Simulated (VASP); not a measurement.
# Sn2Ir (Fm-3m) in VASP: single point with r2SCAN

Aim: the single point of Sn2Ir with r2SCAN.

Program: VASP 6.6.1. These are calculated values, not measurements. Logs are shortened: lines on timing, memory, paths and dates and some standing lists are left out, and cuts for length are marked.

## 1. The cell of the first run

The structure is cubic, space group Fm-3m (No. 225). Conventional cell: a = 6.338 Å, b = 6.338 Å, c = 6.338 Å, α = 90.00°, β = 90.00°, γ = 90.00°. Sn (site symmetry -43m) has 4 Ir at 2.74 Å and 6 Sn at 3.17 Å within 3.6 Å. Within 3.6 Å of Ir (site symmetry m-3m) lie 8 Sn at 2.74 Å.

## 2. Single point, r2SCAN

POSCAR

```
Sn2Ir
1.0
    0.0000000000      3.1690000000      3.1690000000
    3.1690000000      0.0000000000      3.1690000000
    3.1690000000      3.1690000000      0.0000000000
Sn Ir
2 1
Direct
    0.2500000000      0.2500000000      0.2500000000
    0.7500000000      0.7500000000      0.7500000000
    0.0000000000      0.0000000000      0.0000000000
```

INCAR.step1

```
PREC = Accurate ; ENCUT = 550
ISMEAR = 1 ; SIGMA = 0.1
LREAL = F ; LASPH = T
NELM = 120 ; NBANDS = 26
GGA = PE ; ALGO = Normal
EDIFF = 1E-5 ; LWAVE = T
LCHARG = F ; GGA_COMPAT = F
```

INCAR.step2

```
PREC = Accurate ; ENCUT = 550
EDIFF = 1E-6 ; ISMEAR = 1
SIGMA = 0.1 ; LREAL = F
LASPH = T ; NELM = 120
ALGO = Normal ; ISIF = 2
LWAVE = F ; LCHARG = F
METAGGA = R2SCAN ; LMIXTAU = T
NBANDS = 26 ; ISTART = 1
GGA_COMPAT = F
```

KPOINTS

```
Automatic mesh
0
Gamma
  5 5 5
```

Potentials or basis: VASP PAW PBE potentials, release 64 (Sn_d, Ir).

On the command line:

```console
cat potpaw_PBE.64/Sn_d/POTCAR potpaw_PBE.64/Ir/POTCAR > POTCAR
cp INCAR.step1 INCAR
mpirun -np 1 vasp_std > vasp.out
cp INCAR.step2 INCAR
mpirun -np 1 vasp_std > vasp.out
```

OUTCAR:

```text
PREC = Accurate
   ENCUT = 550
   EDIFF = 1E-6
   ISMEAR = 1
   LREAL = F
   LASPH = T
   NELM = 120
   ISIF = 2
   METAGGA = R2SCAN
   ISTART = 1

 ion  position               nearest neighbor table
   1  0.250  0.250  0.250-   3 2.74   3 2.74   3 2.74   3 2.74   2 3.17   2 3.17   2 3.17   2 3.17
                             2 3.17   2 3.17
   2  0.750  0.750  0.750-   3 2.74   3 2.74   3 2.74   3 2.74   1 3.17   1 3.17   1 3.17   1 3.17
                             1 3.17   1 3.17
   3  0.000  0.000  0.000-   2 2.74   2 2.74   2 2.74   1 2.74   2 2.74   1 2.74   1 2.74   1 2.74

  LATTYP: Found a face centered cubic cell.
 ALAT       =     6.3380000000

  Lattice vectors:

 A1 = (   0.0000000000,   3.1690000000,   3.1690000000)
 A2 = (   3.1690000000,   0.0000000000,   3.1690000000)
 A3 = (   3.1690000000,   3.1690000000,   0.0000000000)

Analysis of symmetry for initial positions (statically):
=====================================================================
 Subroutine PRICEL returns:
 Original cell was already a primitive cell.

 Routine SETGRP: Setting up the symmetry group for a
 face centered cubic supercell.

 Subroutine GETGRP returns: Found 48 space group operations
 (whereof 48 operations were pure point group operations)
 out of a pool of 48 trial point group operations.

The static configuration has the point symmetry O_h .

Analysis of symmetry for dynamics (positions and initial velocities):
=====================================================================
 Subroutine PRICEL returns:
 Original cell was already a primitive cell.

 Routine SETGRP: Setting up the symmetry group for a
 face centered cubic supercell.

 Subroutine GETGRP returns: Found 48 space group operations
 (whereof 48 operations were pure point group operations)
 out of a pool of 48 trial point group operations.

The dynamic configuration has the point symmetry O_h .

 Subroutine INISYM returns: Found 48 space group operations
 (whereof 48 operations are pure point group operations),
 and found     1 'primitive' translations

----------------------------------------------------------------------------------------

                                     Primitive cell

  volume of cell :      63.6498

  direct lattice vectors                    reciprocal lattice vectors
     0.000000000  3.169000000  3.169000000    -0.157778479  0.157778479  0.157778479
     3.169000000  0.000000000  3.169000000     0.157778479 -0.157778479  0.157778479
     3.169000000  3.169000000  0.000000000     0.157778479  0.157778479 -0.157778479

  length of vectors
     4.481642779  4.481642779  4.481642779     0.273280342  0.273280342  0.273280342

  position of ions in fractional coordinates (direct lattice)
     0.250000000  0.250000000  0.250000000
     0.750000000  0.750000000  0.750000000
     0.000000000  0.000000000  0.000000000

  ion indices of the primitive-cell ions
   primitive index   ion index
                 1           1
                 2           2
                 3           3

----------------------------------------------------------------------------------------

 KPOINTS: Automatic mesh

Automatic generation of k-mesh.
 Grid dimensions read from file:
 generate k-points for:    5    5    5

 Generating k-lattice:

  Cartesian coordinates                     Fractional coordinates (reciprocal lattice)
    -0.031555696  0.031555696  0.031555696     0.200000000  0.000000000  0.000000000
     0.031555696 -0.031555696  0.031555696     0.000000000  0.200000000  0.000000000
     0.031555696  0.031555696 -0.031555696     0.000000000  0.000000000  0.200000000

  Length of vectors
     0.054656068  0.054656068  0.054656068

  Shift w.r.t. Gamma in fractional coordinates (k-lattice)
     0.000000000  0.000000000  0.000000000

 Subroutine IBZKPT returns following result:
 ===========================================

 Found     10 irreducible k-points:

 Following reciprocal coordinates:
            Coordinates               Weight
  0.000000  0.000000  0.000000      1.000000
  0.200000  0.000000  0.000000      8.000000
  0.400000  0.000000  0.000000      8.000000
  0.200000  0.200000  0.000000      6.000000
  0.400000  0.200000  0.000000     24.000000
 -0.400000  0.200000  0.000000     24.000000
 -0.200000  0.200000  0.000000     12.000000
  0.400000  0.400000  0.000000      6.000000
 -0.400000  0.400000  0.000000     12.000000
 -0.400000  0.400000  0.200000     24.000000
   k-points           NKPTS =     10   k-points in BZ     NKDIM =     10   number of bands    NBANDS=     26
   number of dos      NEDOS =    301   number of ions     NIONS =      3
   total plane-waves  NPLWV =  46656
   dimension x,y,z NGX =    36 NGY =   36 NGZ =   36
   dimension x,y,z NGXF=    72 NGYF=   72 NGZF=   72
   ions per type =               2   1
   NGX,Y,Z   is equivalent  to a cutoff of  13.35, 13.35, 13.35 a.u.
   NGXF,Y,Z  is equivalent  to a cutoff of  26.71, 26.71, 26.71 a.u.
 SYSTEM =  unknown system
   PREC   = accura    normal or accurate (medium, high low for compatibility)
   ISTART =      1    job   : 0-new  1-cont  2-samecut
   ICHARG =      0    charge: 1-file 2-atom 10-const
   ISPIN  =      1    spin polarized calculation?
   LNONCOLLINEAR =      F non collinear calculations
   LSORBIT =      F    spin-orbit coupling
   LASPH  =      T    aspherical Exc in radial PAW
   ENCUT  =  550.0 eV  40.42 Ry    6.36 a.u.   8.57  8.57  8.57*2*pi/ulx,y,z
   NELM   =    120;   NELMIN=  2; NELMDL=  0     # of ELM steps
   EDIFF  = 0.1E-05   stopping-criterion for ELM
   LREAL  =      F    real-space projection
   EDIFFG = 0.1E-04   stopping-criterion for IOM
   NSW    =      0    number of steps for IOM
   IBRION =     -1    ionic relax: 0-MD 1-quasi-New 2-CG
   NFREE  =      0    steps in history (QN), initial steepest desc. (CG)
   ISIF   =      2    stress and relaxation
   ISYM   =      2    0-nonsym 1-usesym 2-fastsym
   POTIM  = 0.5000    time-step for ionic-motion
   TEBEG  =    0.0;   TEEND  =   0.0 temperature during run
   PSTRESS=    0.0 pullay stress
   NELECT =      37.0000    total number of electrons
   NUPDOWN=      -1.0000    fix difference up-down
   EMIN   =  10.00;   EMAX   =-10.00  energy-range for DOS
   EFERMI =   0.00;   METHOD = LEGACY
   ISMEAR =     1;   SIGMA  =   0.10  broadening in eV -4-tet -1-fermi 0-gaus
   EFERMI_NEDOS =   21; number of points for ismear=-14 and -15
   IALGO  =     38    algorithm
   IMIX   =      4    mixing-type and parameters
     AMIX     =   0.40;   BMIX     =  1.00
     AMIX_MAG =   1.60;   BMIX_MAG =  1.00
  volume/ion in A,a.u.               =      21.22       143.18
  Fermi-wavevector in a.u.,A,eV,Ry     =   1.366291  2.581915 25.398686  1.866751
  Thomas-Fermi vector in A             =   2.492444
   LORBIT       =      0    0 simple, 1 ext, 2 COOP (PROOUT), +10 PAW based schemes
   METAGGA = R2SCAN    functional components
   LHFCALC =     F    Hartree Fock is set to
   AEXX    =    0.0000 exact exchange contribution
   IVDW    =     0    specifies the selected vdW correction
   LEPSILON=     F    determine dielectric tensor
   LRPA    =     F    only Hartree local field effects (RPA)
 non-spin polarized calculation
 Methfessel and Paxton  Order N= 1 SIGMA  =   0.10
  energy-cutoff  :      550.00
  volume of cell :       63.65
 maximum number of plane-waves:      1877
 NGX is ok and might be reduce to    36
   NGX = 17   NGY = 17   NGZ = 17

 number of electron      37.0000003 magnetization

 Free energy of the ion-electron system (eV)
  ---------------------------------------------------
  ext. energy  EPLUGINS =         0.00000000
  ---------------------------------------------------
  free energy    TOTEN  =      -102.77360568 eV

  energy without entropy =     -102.77307318  energy(sigma->0) =     -102.77342818

 E-fermi :   8.8389     XC(G=0): -12.3624

 val. band max:        8.6125738922   @ k =   0.4000   0.2000   0.0000
 cond. band min:       8.8723628673   @ k =   0.2000   0.2000   0.0000
 fundamental gap:      0.2597889751
 Fermi energy:         8.8388722552

 k-point     1 :       0.0000    0.0000    0.0000
  band No.  band energies     occupation
      1     -13.3499      2.00000
      2     -13.3499      2.00000
      3     -13.2268      2.00000
      4     -13.2268      2.00000
      5     -13.2268      2.00000
      6     -13.0537      2.00000
[... 18 lines left out ...]
     25      13.8349      0.00000
     26      13.8349      0.00000

 k-point     2 :       0.2000    0.0000    0.0000
  band No.  band energies     occupation
      1     -13.3086      2.00000
      2     -13.3086      2.00000
      3     -13.2202      2.00000
      4     -13.2098      2.00000
      5     -13.2098      2.00000
      6     -13.0692      2.00000
[... 18 lines left out ...]
     25      15.3266      0.00000
     26      15.3266      0.00000

 k-point     3 :       0.4000    0.0000    0.0000
  band No.  band energies     occupation
      1     -13.2004      2.00000
      2     -13.2004      2.00000
      3     -13.1834      2.00000
      4     -13.1655      2.00000
      5     -13.1655      2.00000
      6     -13.1109      2.00000
[... 18 lines left out ...]
     25      17.6284      0.00000
     26      17.6284      0.00000

 k-point     4 :       0.2000    0.2000    0.0000
  band No.  band energies     occupation
      1     -13.3417      2.00000
      2     -13.2582      2.00000
      3     -13.2409      2.00000
      4     -13.1968      2.00000
      5     -13.1968      2.00000
      6     -13.0795      2.00000
[... 18 lines left out ...]
     25      16.9868      0.00000
     26      16.9868      0.00000
[... 90 lines left out ...]
      1     -13.3283      2.00000
      2     -13.2638      2.00000
      3     -13.1784      2.00000
      4     -13.1477      2.00000
      5     -13.1477      2.00000
      6     -13.1211      2.00000
[... 18 lines left out ...]
     25      18.8353      0.00000
     26      19.7286      0.00000

 k-point     9 :      -0.4000    0.4000    0.0000
  band No.  band energies     occupation
      1     -13.2894      2.00000
      2     -13.2432      2.00000
      3     -13.2180      2.00000
      4     -13.1457      2.00000
      5     -13.1384      2.00000
      6     -13.1305      2.00000
[... 18 lines left out ...]
     25      18.1689      0.00000
     26      19.6763      0.00000

 k-point    10 :      -0.4000    0.4000    0.2000
  band No.  band energies     occupation
      1     -13.2712      2.00000
      2     -13.2207      2.00000
      3     -13.2063      2.00000
      4     -13.1661      2.00000
      5     -13.1447      2.00000
      6     -13.1240      2.00000
[... 18 lines left out ...]
     25      17.8239      0.00000
     26      19.9997      0.00000

------------------------ aborting loop because EDIFF is reached ----------------------------------------

  FORCE on cell =-STRESS in cart. coord.  units (eV):
  Direction    XX          YY          ZZ          XY          YZ          ZX
  --------------------------------------------------------------------------------------
  -------------------------------------------------------------------------------------
  Total        0.7328852      0.7328852      0.7328852     -0.0000000      0.0000000      0.0000000
  in kB       18.4480217     18.4480217     18.4480217     -0.0000000      0.0000000      0.0000000
  external PRESSURE =      18.4480217 kB  Pullay stress =       0.0000000 kB

 VOLUME and BASIS-vectors are now :
 -----------------------------------------------------------------------------
  energy-cutoff  :      550.00
  volume of cell :       63.65
      direct lattice vectors                 reciprocal lattice vectors
     0.000000000  3.169000000  3.169000000    -0.157778479  0.157778479  0.157778479
     3.169000000  0.000000000  3.169000000     0.157778479 -0.157778479  0.157778479
     3.169000000  3.169000000  0.000000000     0.157778479  0.157778479 -0.157778479

 POSITION                                       TOTAL-FORCE (eV/Angst)
 -----------------------------------------------------------------------------------
      1.58450      1.58450      1.58450         0.000000      0.000000      0.000000
      4.75350      4.75350      4.75350        -0.000000     -0.000000     -0.000000
      0.00000      0.00000      0.00000        -0.000000      0.000000     -0.000000
 -----------------------------------------------------------------------------------
    total drift:                                0.000000      0.000000      0.000000

  FREE ENERGIE OF THE ION-ELECTRON SYSTEM (eV)
  ---------------------------------------------------
  free  energy   TOTEN  =      -102.7736056782 eV

  energy  without entropy=     -102.7730731757  energy(sigma->0) =     -102.77342818
```

Run time: 1.8 min. Hardware: 1 thread of Intel Xeon (Emerald Rapids), shared host; peak memory 0.21 GiB.

Results:

```yaml
Free_energy: -102.7736 eV
Pressure: 1.8 GPa
Band_gap_on_the_k_mesh: zero (an odd number of electrons rules out a gap without spin polarisation)
```

Levels at points of the mesh, in eV from the Fermi level:
| k point | band 16 | band 17 | band 18 | band 19 | band 20 | band 21 |
| --- | --- | --- | --- | --- | --- | --- |
| (0.00, 0.00, 0.00) | -2.19 | -1.85 | 3.86 | 3.86 | 3.86 | 4.28 |

Caveat: the PAW data sets were made with another functional, which shifts forces and pressure a little; spin-orbit coupling is left out, which moves the levels of the heavy elements.

The gap in the log of VASP goes by the Fermi energy; the results here count the filled bands.